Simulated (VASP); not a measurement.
# SrSi2Ag2 (I4/mmm) in VASP: a series of runs, part 2 of 2

VASP 6.6.1. Earlier steps stand in the parts before.

## Step 3: Single point, PBEsol (biaxial strain in the a-b plane: -6.0 %)

The input, INCAR:

```
PREC = Accurate
ENCUT = 520
EDIFF = 1E-7
ISMEAR = 0
SIGMA = 0.1
LREAL = False
LASPH = True
NELM = 80
ALGO = Fast
ISIF = 2
LWAVE = False
LCHARG = False
GGA = PS
NBANDS = 51
```

The input, KPOINTS:

```
Automatic mesh
0
Gamma
  8 8 4
```

The input, POSCAR:

```
SrSi2Ag2
1.0
    4.0738804033      0.0000000000      0.0000000000
    0.0000000000      4.0738804033      0.0000000000
    0.0000000000      0.0000000000     10.7720436315
Sr Si Ag
2 4 4
Direct
    0.0000000000      0.0000000000      0.0000000000
    0.5000000000      0.5000000000      0.5000000000
    0.0000000000      0.0000000000      0.3912858047
    0.5000000000      0.5000000000      0.1087141953
    0.5000000000      0.5000000000      0.8912858047
    0.0000000000      0.0000000000      0.6087141953
    0.0000000000      0.5000000000      0.2500000000
    0.5000000000      0.0000000000      0.2500000000
    0.5000000000      0.0000000000      0.7500000000
    0.0000000000      0.5000000000      0.7500000000
```

Potentials or basis: VASP PAW PBE potentials, release 64 (Sr_sv, Si, Ag).

Run with:

```sh
> cat potpaw_PBE.64/Sr_sv/POTCAR potpaw_PBE.64/Si/POTCAR potpaw_PBE.64/Ag/POTCAR > POTCAR
> mpirun -np 1 vasp_std > vasp.out
```

OUTCAR:

```text
PREC = Accurate
   ENCUT = 520
   EDIFF = 1E-7
   ISMEAR = 0
   LREAL = False
   LASPH = True
   NELM = 80
   ISIF = 2
   GGA = PS

 ion  position               nearest neighbor table
   1  0.000  0.000  0.000-   4 3.11   5 3.11   4 3.11   5 3.11   4 3.11   5 3.11   4 3.11   5 3.11
                             7 3.38  10 3.38   9 3.38  10 3.38   8 3.38   9 3.38   7 3.38   8 3.38
   2  0.500  0.500  0.500-   3 3.11   6 3.11   3 3.11   6 3.11   3 3.11   6 3.11   3 3.11   6 3.11
                             8 3.38   9 3.38   9 3.38  10 3.38   7 3.38  10 3.38   7 3.38   8 3.38
   3  0.000  0.000  0.391-   6 2.34   7 2.54   8 2.54   7 2.54   8 2.54   2 3.11   2 3.11   2 3.11
                             2 3.11
   4  0.500  0.500  0.109-   5 2.34   7 2.54   8 2.54   8 2.54   7 2.54   1 3.11   1 3.11   1 3.11
                             1 3.11
   5  0.500  0.500  0.891-   4 2.34   9 2.54  10 2.54   9 2.54  10 2.54   1 3.11   1 3.11   1 3.11
                             1 3.11
   6  0.000  0.000  0.609-   3 2.34   9 2.54  10 2.54  10 2.54   9 2.54   2 3.11   2 3.11   2 3.11
                             2 3.11
   7  0.000  0.500  0.250-   3 2.54   4 2.54   3 2.54   4 2.54   8 2.88   8 2.88   8 2.88   8 2.88
                             2 3.38   1 3.38   2 3.38   1 3.38
   8  0.500  0.000  0.250-   3 2.54   4 2.54   4 2.54   3 2.54   7 2.88   7 2.88   7 2.88   7 2.88
                             1 3.38   2 3.38   2 3.38   1 3.38
   9  0.500  0.000  0.750-   5 2.54   6 2.54   5 2.54   6 2.54  10 2.88  10 2.88  10 2.88  10 2.88
                             1 3.38   2 3.38   2 3.38   1 3.38
  10  0.000  0.500  0.750-   5 2.54   6 2.54   6 2.54   5 2.54   9 2.88   9 2.88   9 2.88   9 2.88
                             2 3.38   1 3.38   2 3.38   1 3.38

  LATTYP: Found a simple tetragonal cell.
 ALAT       =     4.0738804033
 C/A-ratio  =     2.6441727702

  Lattice vectors:

 A1 = (   4.0738804033,   0.0000000000,   0.0000000000)
 A2 = (   0.0000000000,   4.0738804033,   0.0000000000)
 A3 = (   0.0000000000,   0.0000000000,  10.7720436315)

Analysis of symmetry for initial positions (statically):
=====================================================================
 Subroutine PRICEL returns following result:

  LATTYP: Found a body centered tetragonal cell.
 ALAT       =     4.0738804033
 C/A-ratio  =     2.6441727702

  Lattice vectors:

 A1 = (  -2.0369402016,   2.0369402016,   5.3860218157)
 A2 = (   2.0369402016,  -2.0369402016,   5.3860218158)
 A3 = (   2.0369402016,   2.0369402016,  -5.3860218157)

   2 primitive cells build up your supercell.

 Routine SETGRP: Setting up the symmetry group for a
 simple tetragonal supercell.

 Subroutine GETGRP returns: Found 16 space group operations
 (whereof 16 operations were pure point group operations)
 out of a pool of 16 trial point group operations.

The static configuration has the point symmetry D_4h.

Analysis of symmetry for dynamics (positions and initial velocities):
=====================================================================
 Subroutine PRICEL returns following result:

  LATTYP: Found a body centered tetragonal cell.
 ALAT       =     4.0738804033
 C/A-ratio  =     2.6441727702

  Lattice vectors:

 A1 = (  -2.0369402016,   2.0369402016,   5.3860218157)
 A2 = (   2.0369402016,  -2.0369402016,   5.3860218158)
 A3 = (   2.0369402016,   2.0369402016,  -5.3860218157)

   2 primitive cells build up your supercell.

 Routine SETGRP: Setting up the symmetry group for a
 simple tetragonal supercell.

[... 89 lines left out ...]
  0.375000  0.125000  0.250000     16.000000
  0.500000  0.125000  0.250000      8.000000
 [... further k-points ...]
   k-points           NKPTS =     45   k-points in BZ     NKDIM =     45   number of bands    NBANDS=     51
   number of dos      NEDOS =    301   number of ions     NIONS =     10
   total plane-waves  NPLWV =  72000
   dimension x,y,z NGX =    30 NGY =   30 NGZ =   80
   dimension x,y,z NGXF=    60 NGYF=   60 NGZF=  160
   ions per type =               2   4   4
   NGX,Y,Z   is equivalent  to a cutoff of  12.24, 12.24, 12.35 a.u.
   NGXF,Y,Z  is equivalent  to a cutoff of  24.48, 24.48, 24.69 a.u.
 SYSTEM =  unknown system
   PREC   = accura    normal or accurate (medium, high low for compatibility)
   ISTART =      0    job   : 0-new  1-cont  2-samecut
   ICHARG =      2    charge: 1-file 2-atom 10-const
   ISPIN  =      1    spin polarized calculation?
   LNONCOLLINEAR =      F non collinear calculations
   LSORBIT =      F    spin-orbit coupling
   LASPH  =      T    aspherical Exc in radial PAW
   ENCUT  =  520.0 eV  38.22 Ry    6.18 a.u.   7.57  7.57 20.03*2*pi/ulx,y,z
   NELM   =     80;   NELMIN=  2; NELMDL= -5     # of ELM steps
   EDIFF  = 0.1E-06   stopping-criterion for ELM
   LREAL  =      F    real-space projection
   EDIFFG = 0.1E-05   stopping-criterion for IOM
   NSW    =      0    number of steps for IOM
   IBRION =     -1    ionic relax: 0-MD 1-quasi-New 2-CG
   NFREE  =      0    steps in history (QN), initial steepest desc. (CG)
   ISIF   =      2    stress and relaxation
   ISYM   =      2    0-nonsym 1-usesym 2-fastsym
   POTIM  = 0.5000    time-step for ionic-motion
   TEBEG  =    0.0;   TEEND  =   0.0 temperature during run
   PSTRESS=    0.0 pullay stress
   NELECT =      80.0000    total number of electrons
   NUPDOWN=      -1.0000    fix difference up-down
   EMIN   =  10.00;   EMAX   =-10.00  energy-range for DOS
   EFERMI =   0.00;   METHOD = LEGACY
   ISMEAR =     0;   SIGMA  =   0.10  broadening in eV -4-tet -1-fermi 0-gaus
   EFERMI_NEDOS =   21; number of points for ismear=-14 and -15
   IALGO  =     68    algorithm
   IMIX   =      4    mixing-type and parameters
     AMIX     =   0.40;   BMIX     =  1.00
     AMIX_MAG =   1.60;   BMIX_MAG =  1.00
  volume/ion in A,a.u.               =      17.88       120.65
  Fermi-wavevector in a.u.,A,eV,Ry     =   1.252180  2.366276 21.333304  1.567954
  Thomas-Fermi vector in A             =   2.386092
   LORBIT       =      0    0 simple, 1 ext, 2 COOP (PROOUT), +10 PAW based schemes
   GGA     = PS    functional components
   LHFCALC =     F    Hartree Fock is set to
   AEXX    =    0.0000 exact exchange contribution
   IVDW    =     0    specifies the selected vdW correction
   LEPSILON=     F    determine dielectric tensor
   LRPA    =     F    only Hartree local field effects (RPA)
 non-spin polarized calculation
 RMM-DIIS sequential band-by-band and
 Gauss-broadening in eV      SIGMA  =   0.10
  energy-cutoff  :      520.00
  volume of cell :      178.78
 maximum number of plane-waves:      4857
   NGX = 15   NGY = 15   NGZ = 41

 number of electron      79.9999975 magnetization

 Free energy of the ion-electron system (eV)
  ---------------------------------------------------
  ext. energy  EPLUGINS =         0.00000000
  ---------------------------------------------------
  free energy    TOTEN  =       -42.75192197 eV

  energy without entropy =      -42.73924474  energy(sigma->0) =      -42.74558335

 E-fermi :   7.4173     XC(G=0): -11.3096

 val. band max:        7.4168651223   @ k =   0.2500   0.0000   0.5000
 cond. band min:       7.4406591705   @ k =   0.1250   0.1250   0.0000
 fundamental gap:      0.0237940482
 Fermi energy:         7.4173039306

 k-point     1 :       0.0000    0.0000    0.0000
  band No.  band energies     occupation
      1     -26.7345      2.00000
      2     -26.7340      2.00000
      3      -9.0519      2.00000
      4      -9.0069      2.00000
      5      -8.8611      2.00000
      6      -8.8611      2.00000
[... 1285 lines left out ...]
     50      12.1482      0.00000
     51      13.0563      0.00000

 [... further k-points ...]
[... 5 lines left out ...]
  --------------------------------------------------------------------------------------
  -------------------------------------------------------------------------------------
  Total       13.2300565     13.2300565      2.4821395      0.0000000      0.0000000     -0.0000000
  in kB      118.5653059    118.5653059     22.2444724      0.0000000      0.0000000     -0.0000000
  external PRESSURE =      86.4583614 kB  Pullay stress =       0.0000000 kB

 VOLUME and BASIS-vectors are now :
 -----------------------------------------------------------------------------
  energy-cutoff  :      520.00
  volume of cell :      178.78
      direct lattice vectors                 reciprocal lattice vectors
     4.073880403  0.000000000  0.000000000     0.245466214  0.000000000  0.000000000
     0.000000000  4.073880403  0.000000000     0.000000000  0.245466214  0.000000000
     0.000000000  0.000000000 10.772043632     0.000000000  0.000000000  0.092832895

 POSITION                                       TOTAL-FORCE (eV/Angst)
 -----------------------------------------------------------------------------------
      0.00000      0.00000      0.00000         0.000000     -0.000000      0.000000
      2.03694      2.03694      5.38602        -0.000000     -0.000000      0.000000
      0.00000      0.00000      4.21495        -0.000000      0.000000      0.194738
      2.03694      2.03694      1.17107         0.000000      0.000000     -0.194738
      2.03694      2.03694      9.60097        -0.000000      0.000000      0.194738
      0.00000      0.00000      6.55710         0.000000     -0.000000     -0.194738
      0.00000      2.03694      2.69301         0.000000     -0.000000      0.000000
      2.03694      0.00000      2.69301        -0.000000      0.000000      0.000000
      2.03694      0.00000      8.07903         0.000000      0.000000      0.000000
      0.00000      2.03694      8.07903         0.000000     -0.000000      0.000000
 -----------------------------------------------------------------------------------
    total drift:                                0.000000      0.000000      0.000000

  FREE ENERGIE OF THE ION-ELECTRON SYSTEM (eV)
  ---------------------------------------------------
  free  energy   TOTEN  =       -42.7519219702 eV

  energy  without entropy=      -42.7392447397  energy(sigma->0) =      -42.74558335
```

Run time: 4.3 min. Hardware: 1 thread of AMD EPYC 9R45 (Zen 5), shared host; peak memory 0.45 GiB.

What came out:

```yaml
Free_energy: -42.7519 eV
Pressure: 8.6 GPa
Largest_force: 0.195 eV/Å
Band_gap_on_the_k_mesh: zero (bands 40 and 41 overlap by 2.66 eV)
```

Forces on the atoms (eV/Å):
```
Sr   0.000  0.000  0.000
Sr   0.000  0.000  0.000
Si   0.000  0.000  0.195
Si   0.000  0.000 -0.195
Si   0.000  0.000  0.195
Si   0.000  0.000 -0.195
Ag   0.000  0.000  0.000
Ag   0.000  0.000  0.000
Ag   0.000  0.000  0.000
Ag   0.000  0.000  0.000
```

Caveat: the cell differs from its parent crystal (biaxial strain in the a-b plane: -6.0 %); the stress differs along the axes, from 2 to 12 GPa; the PAW data sets were made with another functional, which shifts forces and pressure a little.

The gap in the log of VASP goes by the Fermi energy; the results here count the filled bands.